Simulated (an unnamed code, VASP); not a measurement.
## BaTiO3 in two plane-wave programs

Wanted: the spread between two codes on one cell, functional and k mesh.

Method: plane waves, with VASP 6.6.1 beside it; zone-centre phonons at PBEsol and relaxation of cell and atoms at r2SCAN, in the unnamed code.

## (1) The starting structure

Symmetry: Pm-3m, No. 221, cubic system. Conventional cell: a = 3.944 Å, b = 3.944 Å, c = 3.944 Å, α = 90.00°, β = 90.00°, γ = 90.00°. Nearest to Ba lie 12 O at 2.79 Å. Ti has 6 O at 1.97 Å nearest. Nearest to O lie 2 Ti at 1.97 Å and 4 Ba at 2.79 Å. Farther neighbours and most contacts between anions are not listed.

## (2) VASP: zone-centre phonons, PBEsol

Second derivatives magnify differences that forces hide, and they need a tight electronic threshold.

Lines of VASP's logs that name or quote its potential files are left out.

Input file INCAR:

```
SYSTEM = BaTiO3
PREC = Accurate
ENCUT = 560
EDIFF = 1E-08
NELM = 100
ISMEAR = 0
SIGMA = 0.03
LREAL = .FALSE.
ALGO = Normal
GGA = PS
NBANDS = 26
LASPH = .TRUE.
LORBIT = 11
LWAVE = .FALSE.
LCHARG = .FALSE.
KPAR = 8
IBRION = 8
LEPSILON = .TRUE.
LPEAD = .TRUE.
ISIF = 2
```

Input file POSCAR:

```
BaTiO3
1.0
    3.9437181964      0.0000000000      0.0000000000
    0.0000000000      3.9437181964      0.0000000000
    0.0000000000      0.0000000000      3.9437181964
Ba Ti O
1 1 3
Direct
    0.5000000000      0.5000000000      0.5000000000
    0.0000000000      0.0000000000      0.0000000000
    0.0000000000      0.0000000000      0.5000000000
    0.0000000000      0.5000000000      0.0000000000
    0.5000000000      0.0000000000      0.0000000000
```

Input file KPOINTS:

```
Automatic mesh
0
Gamma
8 8 8
0 0 0
```

Potentials, in the order of the species: Ba_sv, Ti_sv and O (PBE family, release 64).

Started as:

```sh
$ mpirun -np 8 vasp_std
```

Numbers of over 12 decimals in the logs are rounded to 6 here.

The log of the run:

```text
[banner, memory and clock lines left out]
running    8 mpi-ranks, on    1 nodes
 distrk:  each k-point on    1 cores,    8 groups
 distr:  one band on    1 cores,    1 groups

 POSCAR found type information on POSCAR BaTiO
 POSCAR found :  3 types and       5 ions
|                                                                             |
|           W    W    AA    RRRRR   N    N  II  N    N   GGGG   !!!           |
|           W    W   A  A   R    R  NN   N  II  NN   N  G    G  !!!           |
|           W    W  A    A  R    R  N N  N  II  N N  N  G       !!!           |
|           W WW W  AAAAAA  RRRRR   N  N N  II  N  N N  G  GGG   !            |
|           WW  WW  A    A  R   R   N   NN  II  N   NN  G    G                |
|           W    W  A    A  R    R  N    N  II  N    N   GGGG   !!!           |
|                                                                             |
|     For optimal performance we recommend to set                             |
|       NCORE = 2 up to number-of-cores-per-socket                            |
|     NCORE specifies how many cores store one orbital (NPAR=cpu/NCORE).      |
|     This setting can greatly improve the performance of VASP for DFT.       |
|     The default, NCORE=1 might be grossly inefficient on modern             |
|     multi-core architectures or massively parallel machines. Do your        |
|     Unfortunately you need to use the default for GW and RPA                |
|     calculations (for HF NCORE is supported but not extensively tested      |
|     yet).                                                                   |
|                                                                             |

|                                                                             |
|               ----> ADVICE to this user running VASP <----                  |
|                                                                             |
|     You enforced a specific xc type in the INCAR file but a different       |
|     [... a line on the potential file left out ...]
|     I HOPE YOU KNOW WHAT YOU ARE DOING!                                     |
|                                                                             |

 LDA part: xc-table for (Slater+PW92), standard interpolation
 POSCAR, INCAR and KPOINTS ok, starting setup
 FFT: planning ... GRIDC
 FFT: planning ... GRID_SOFT
 FFT: planning ... GRID
 WAVECAR not read
 entering main loop
       N       E                     dE             d eps       ncg     rms          rms(c)
DAV:   1     0.455522217967E+03    0.45552E+03   -0.21658E+04  1820   0.173E+03
DAV:   2    -0.404495957673E+01   -0.45957E+03   -0.44448E+03  2084   0.461E+02
DAV:   3    -0.498291933524E+02   -0.45784E+02   -0.45417E+02  2188   0.146E+02
DAV:   4    -0.520720699537E+02   -0.22429E+01   -0.22400E+01  2778   0.293E+01
DAV:   5    -0.521177005621E+02   -0.45631E-01   -0.45617E-01  2412   0.397E+00    0.237E+01
DAV:   6    -0.420702574718E+02    0.10047E+02   -0.59361E+01  2594   0.719E+01    0.995E+00
DAV:   7    -0.420650127172E+02    0.52448E-02   -0.87727E+00  2340   0.212E+01    0.679E+00
DAV:   8    -0.419648312446E+02    0.10018E+00   -0.12965E+00  2246   0.108E+01    0.229E+00
DAV:   9    -0.419561861456E+02    0.86451E-02   -0.24774E-01  2348   0.385E+00    0.919E-01
DAV:  10    -0.419593229566E+02   -0.31368E-02   -0.12470E-01  2160   0.221E+00    0.993E-01
DAV:  11    -0.419481428972E+02    0.11180E-01   -0.72211E-02  2750   0.218E+00    0.221E-01
DAV:  12    -0.419475014359E+02    0.64146E-03   -0.32424E-03  2108   0.546E-01    0.704E-02
DAV:  13    -0.419475415657E+02   -0.40130E-04   -0.17540E-03  2526   0.276E-01    0.787E-02
DAV:  14    -0.419474391825E+02    0.10238E-03   -0.40148E-04  2042   0.130E-01    0.423E-02
DAV:  15    -0.419474360455E+02    0.31370E-05   -0.33984E-05  2350   0.501E-02    0.178E-02
DAV:  16    -0.419474336587E+02    0.23867E-05   -0.26905E-05  2088   0.291E-02    0.526E-03
DAV:  17    -0.419474335077E+02    0.15107E-06   -0.28167E-06  2404   0.165E-02    0.642E-03
DAV:  18    -0.419474334172E+02    0.90407E-07   -0.25821E-07  2050   0.545E-03    0.191E-03
DAV:  19    -0.419474334016E+02    0.15649E-07   -0.42895E-08  2286   0.149E-03    0.592E-04
DAV:  20    -0.419474333943E+02    0.72732E-08   -0.27555E-09  1154   0.532E-04
   1 F= -.41947433E+02 E0= -.41947433E+02  d E =-.124853E-45
 Linear response reoptimize wavefunctions to high precision
DAV:   1    -0.419474333878E+02    0.65415E-08   -0.59460E-09  1850   0.692E-04
DAV:   2    -0.419474333879E+02   -0.10232E-09   -0.85825E-10  1082   0.215E-04
DAV:   3    -0.419474333879E+02   -0.63665E-11   -0.22234E-10  1090   0.889E-05
[...]
RMM:  17    -0.102108707227E+01   -0.17052E-05   -0.24509E-06  7450   0.229E-03    0.124E-03
RMM:  18    -0.102108534822E+01    0.17240E-05    0.28709E-06  7603   0.187E-03    0.139E-03
RMM:  19    -0.102108272117E+01    0.26270E-05    0.20116E-06  7982   0.159E-03    0.152E-03
RMM:  20    -0.102108593878E+01   -0.32176E-05   -0.86960E-08  7501   0.140E-03    0.147E-03
 change of polarisation eV/A/(eV/A) component  3 :    -0.215    -0.328     1.945
 dielectric tensor                  component  3 :    -0.635    -0.966     6.737
 Linear response DOF=           4
 Linear response progress:
  Degree of freedom:   1/  4
[...]
RMM:   6    -0.765009323415E+00   -0.46951E-03   -0.18231E-04  8284   0.468E-02    0.476E-03
RMM:   7    -0.765156689803E+00   -0.14737E-03   -0.74559E-05  8607   0.254E-02    0.126E-03
RMM:   8    -0.765185699064E+00   -0.29009E-04   -0.35428E-05  8837   0.149E-02    0.696E-04
RMM:   9    -0.765190063386E+00   -0.43643E-05   -0.12899E-05  8941   0.956E-03    0.467E-04
RMM:  10    -0.765193179014E+00   -0.31156E-05   -0.12704E-05  8864   0.665E-03    0.158E-04
RMM:  11    -0.765192209504E+00    0.96951E-06   -0.10558E-05  9256   0.492E-03    0.140E-04
RMM:  12    -0.765192173933E+00    0.35571E-07   -0.10609E-05  8824   0.390E-03    0.974E-05
RMM:  13    -0.765192565337E+00   -0.39140E-06   -0.89461E-06  9024   0.320E-03    0.795E-05
RMM:  14    -0.765192735084E+00   -0.16975E-06   -0.85283E-06  8438   0.274E-03    0.433E-05
RMM:  15    -0.765192734171E+00    0.91305E-09   -0.76362E-06  9026   0.235E-03    0.470E-05
RMM:  16    -0.765192822167E+00   -0.87996E-07   -0.73665E-06  9599   0.206E-03    0.722E-05
RMM:  17    -0.765193036693E+00   -0.21453E-06   -0.67437E-06  8895   0.184E-03    0.116E-04
RMM:  18    -0.765193092784E+00   -0.56091E-07   -0.60238E-06  8937   0.166E-03    0.122E-04
RMM:  19    -0.765193227879E+00   -0.13510E-06   -0.56330E-06  8899   0.152E-03    0.158E-04
RMM:  20    -0.765193177515E+00    0.50364E-07   -0.49889E-06  8848   0.139E-03    0.159E-04
RMM:  21    -0.765193078111E+00    0.99403E-07   -0.48255E-06  8680   0.130E-03    0.146E-04
 first order change of Fermi-energy   0.49730E-03
 force on displaced ion       2 direction 1 :  -1.088  -0.000  -0.000
 Born effective charge ion    2 direction 1 :   7.380   0.000   0.000
 Linear response progress:
  Degree of freedom:   3/  4
       N       E                     dE             d eps       ncg     rms          rms(c)
RMM:   1    -0.372027822180E+00   -0.37203E+00    0.21695E-01 12772   0.270E+00
RMM:   2    -0.365270055690E+00    0.67578E-02   -0.15437E-02 11923   0.477E-01    0.103E-01
RMM:   3    -0.366765422586E+00   -0.14954E-02   -0.27925E-03 12583   0.185E-01    0.526E-02
RMM:   4    -0.368264870238E+00   -0.14994E-02   -0.94667E-04 12148   0.121E-01    0.162E-02
RMM:   5    -0.368381973841E+00   -0.11710E-03   -0.29688E-04 14265   0.483E-02    0.463E-03
RMM:   6    -0.368407928186E+00   -0.25954E-04   -0.11888E-04 15069   0.243E-02    0.204E-03
RMM:   7    -0.368384560099E+00    0.23368E-04   -0.69930E-05 14228   0.151E-02    0.103E-03
RMM:   8    -0.368394846778E+00   -0.10287E-04   -0.56425E-05 14458   0.970E-03    0.460E-04
RMM:   9    -0.368400736242E+00   -0.58895E-05   -0.46815E-05 14911   0.654E-03    0.303E-04
RMM:  10    -0.368402373621E+00   -0.16374E-05   -0.15844E-05 14594   0.477E-03    0.958E-05
RMM:  11    -0.368403047638E+00   -0.67402E-06   -0.14600E-05 15174   0.343E-03    0.117E-04
RMM:  12    -0.368404571266E+00   -0.15236E-05   -0.45783E-06 14325   0.267E-03    0.640E-05
RMM:  13    -0.368404646451E+00   -0.75186E-07   -0.78329E-06 14766   0.207E-03    0.217E-05
RMM:  14    -0.368404646781E+00   -0.32908E-09   -0.55463E-06 14916   0.168E-03    0.691E-05
RMM:  15    -0.368404595393E+00    0.51388E-07   -0.48635E-06 14950   0.139E-03    0.122E-04
RMM:  16    -0.368405044533E+00   -0.44914E-06   -0.44864E-06 14089   0.120E-03    0.839E-05
RMM:  17    -0.368405125206E+00   -0.80673E-07   -0.26466E-06 15762   0.103E-03    0.958E-05
RMM:  18    -0.368405157863E+00   -0.32657E-07   -0.21875E-06 15356   0.909E-04    0.112E-04
RMM:  19    -0.368405324343E+00   -0.16648E-06   -0.21058E-06 14516   0.819E-04    0.108E-04
RMM:  20    -0.368405353455E+00   -0.29112E-07   -0.13401E-06 15233   0.742E-04    0.120E-04
RMM:  21    -0.368405429268E+00   -0.75813E-07   -0.10832E-06 13780   0.682E-04    0.126E-04
 first order change of Fermi-energy   0.99894E-04
 force on displaced ion       3 direction 1 :  -5.672   0.000   0.000
 Born effective charge ion    3 direction 1 :  -2.160   0.000   0.000
 Linear response progress:
  Degree of freedom:   4/  4
       N       E                     dE             d eps       ncg     rms          rms(c)
RMM:   1    -0.379919919981E+00   -0.37992E+00    0.23270E-01  8117   0.314E+00
RMM:   2    -0.369867166028E+00    0.10053E-01   -0.15459E-02  6943   0.735E-01    0.166E-01
RMM:   3    -0.372047894889E+00   -0.21807E-02   -0.68664E-03  7254   0.308E-01    0.897E-02
RMM:   4    -0.374006552265E+00   -0.19587E-02   -0.22880E-03  7387   0.203E-01    0.284E-02
RMM:   5    -0.374303395251E+00   -0.29684E-03   -0.45228E-04  8550   0.799E-02    0.879E-03
RMM:   6    -0.374338531584E+00   -0.35136E-04   -0.11882E-04  8740   0.347E-02    0.530E-03
RMM:   7    -0.374330401633E+00    0.81300E-05   -0.24869E-05  8530   0.165E-02    0.266E-03
RMM:   8    -0.374309265006E+00    0.21137E-04   -0.10164E-05  7946   0.927E-03    0.495E-04
RMM:   9    -0.374311757883E+00   -0.24929E-05   -0.12062E-05  9075   0.452E-03    0.375E-04
RMM:  10    -0.374311248868E+00    0.50901E-06   -0.77828E-06  8659   0.250E-03    0.978E-05
RMM:  11    -0.374309762173E+00    0.14867E-05   -0.10498E-05  8874   0.144E-03    0.480E-05
RMM:  12    -0.374310107059E+00   -0.34489E-06   -0.40821E-06  9100   0.904E-04    0.559E-05
RMM:  13    -0.374310120715E+00   -0.13656E-07   -0.33558E-06  9204   0.622E-04    0.400E-05
RMM:  14    -0.374310053076E+00    0.67639E-07   -0.14164E-06  8854   0.486E-04    0.818E-06
RMM:  15    -0.374310083130E+00   -0.30053E-07   -0.12960E-06  9186   0.400E-04    0.181E-05
RMM:  16    -0.374310064525E+00    0.18604E-07   -0.47782E-07  8907   0.358E-04    0.891E-06
RMM:  17    -0.374310037943E+00    0.26582E-07   -0.57192E-07  9067   0.332E-04    0.160E-06
RMM:  18    -0.374310047880E+00   -0.99373E-08   -0.35131E-07  8948   0.318E-04    0.610E-06
RMM:  19    -0.374310052211E+00   -0.43309E-08   -0.22933E-07  8886   0.309E-04    0.508E-06
RMM:  20    -0.374310046160E+00    0.60511E-08   -0.14044E-07  8619   0.306E-04    0.142E-06
RMM:  21    -0.374310043946E+00    0.22143E-08   -0.25085E-07  8580   0.302E-04    0.745E-07
RMM:  22    -0.374310045591E+00   -0.16453E-08   -0.13718E-07  7965   0.300E-04    0.151E-06
RMM:  23    -0.374310043616E+00    0.19755E-08   -0.10444E-07  7677   0.299E-04    0.284E-07
RMM:  24    -0.374310043467E+00    0.14867E-09    0.70385E-08  7081   0.299E-04    0.188E-07
 first order change of Fermi-energy  -0.69394E-03
 force on displaced ion       3 direction 3 :  -0.000   0.000  -7.549
 Born effective charge ion    3 direction 3 :   0.000   0.000  -5.827
 Born effective charges drift removed
 Linear response finished
```

(Part 1 of 3 ends here.)

[Lines on the potential files, build, host, timing and source positions are cut from VASP's logs without a mark.]

[Logs are printed without paths, hosts, clocks, repeated set-up lines and the standing remarks that a program may print on its own settings, such as how far it seeks lower states.]

[Hosts, paths, dates, database ids (printed as entryN), source tags and the programs' standing remarks are cut or masked in the printed files.]
